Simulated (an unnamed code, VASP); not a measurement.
# CuCl2: VASP beside the unnamed code

Contents of INCAR:

```
ALGO     = Normal         # electronic algorithm
EDIFF    = 1E-7           # SCF threshold, eV
ENCUT    = 520            # plane-wave cutoff, eV
GGA      = PS             # functional
ISIF     = 2              # what is computed and relaxed
ISMEAR   = -1             # smearing method
LASPH    = True           # aspherical terms in the spheres
LCHARG   = False          # write CHGCAR
LREAL    = False          # projectors in reciprocal space
LWAVE    = False          # write WAVECAR
NBANDS   = 20             # bands
NELM     = 60             # most SCF steps
PREC     = Accurate       # precision mode
SIGMA    = 0.05           # smearing width, eV
```

The input KPOINTS:

```
k-points
0
Gamma
  6 6 6
```

File POSCAR:

```
CuCl2
1.0
    4.5505869387      0.0000000000      0.0000000000
    0.0000000000      4.5505869387      0.0000000000
    0.0000000000      0.0000000000      4.3463069525
Cu Cl
1 2
Direct
    0.0000000000      0.0000000000      0.0000000000
    0.0000000000      0.5000000000      0.0000000000
    0.5000000000      0.0000000000      0.0000000000
```

Contents of input.yaml:

```yaml
crystal:
  lattice:
    - [4.5505869387, 0.0, 0.0]
    - [0.0, 4.5505869387, 0.0]
    - [0.0, 0.0, 4.3463069525]
  atoms:
    - { symbol: Cu, position: [0.0, 0.0, 0.0] }
    - { symbol: Cl, position: [0.0, 0.5, 0.0] }
    - { symbol: Cl, position: [0.5, 0.0, 0.0] }
hamiltonian:
  xc: pbesol
  pseudopotentials: { kind: paw }
kpoints:
  mp_grid: { grid: [6, 6, 6] }
scf:
  occupations: { method: fermi_dirac, width: 0.05 }
output:
  forces: true
  stress: true
  eigenvalues: true
```

Change from the starting cell: volume scaled by 1.02.

Alike in both runs: task single point; functional PBEsol; k mesh 6 × 6 × 6; occupations fermi-dirac, width 0.05 eV; no spin polarisation.

|  | VASP | unnamed code |
| --- | --- | --- |
| version | VASP 6.6.1 | unnamed code |
| potentials or method | VASP PAW PBE potentials, release 64 (Cu, Cl) | unnamed-code PAW |
| plane-wave cutoff (eV) | 520 | 420 |
| valence electrons in the cell | 25 | 33 |

```csv
,VASP,unnamed code,unnamed code less VASP
gap on the k mesh at the Fermi level (eV),none,none,-
pressure (GPa),-2.2,-2.2,-0.06
largest component of the traceless stress (GPa),2.19,2.28,+0.086
```

A gap of «none» marks a metal or a gap that the smearing closes. With one functional, cell and mesh, what is left measures potentials, basis and numerics. The two sets of potentials don't hold the same shells in valence.

Caveats: this functional lacks dispersion, which binds the layers, so the pressure and a relaxed spacing across them are unreliable; an odd number of electrons without spin polarisation forces a metal; a magnetic or distorted state may lie lower; the run has no spin polarisation; semilocal functionals often make such compounds metallic where correlation or magnetic order opens a gap, which also shifts bond lengths; the PAW data sets were made with another functional, which shifts forces and pressure a little (VASP); the PAW data sets come from PBE, with cores solved anew for the run's functional, which leaves a small shift of forces and pressure (unnamed code).

Run times:

|  | VASP | unnamed code |
| --- | --- | --- |
| wall time | not given | 2.7 s |
| run on | 1 core | 1 thread |
| processor | Intel Xeon 6975P-C (Granite Rapids) | Intel Xeon at 2.3 GHz |
| launch command | `mpirun -np 1 vasp_std > vasp.out` | `dft run input.yaml --threads 1 --pin off --max-ram 3584MiB --backend cpu --events-out ev --progress --plain --runs-dir out` |

Each run was timed once on a host shared with other jobs, which can slow it. A time includes anything else that the run computed. The unnamed code was a development build.
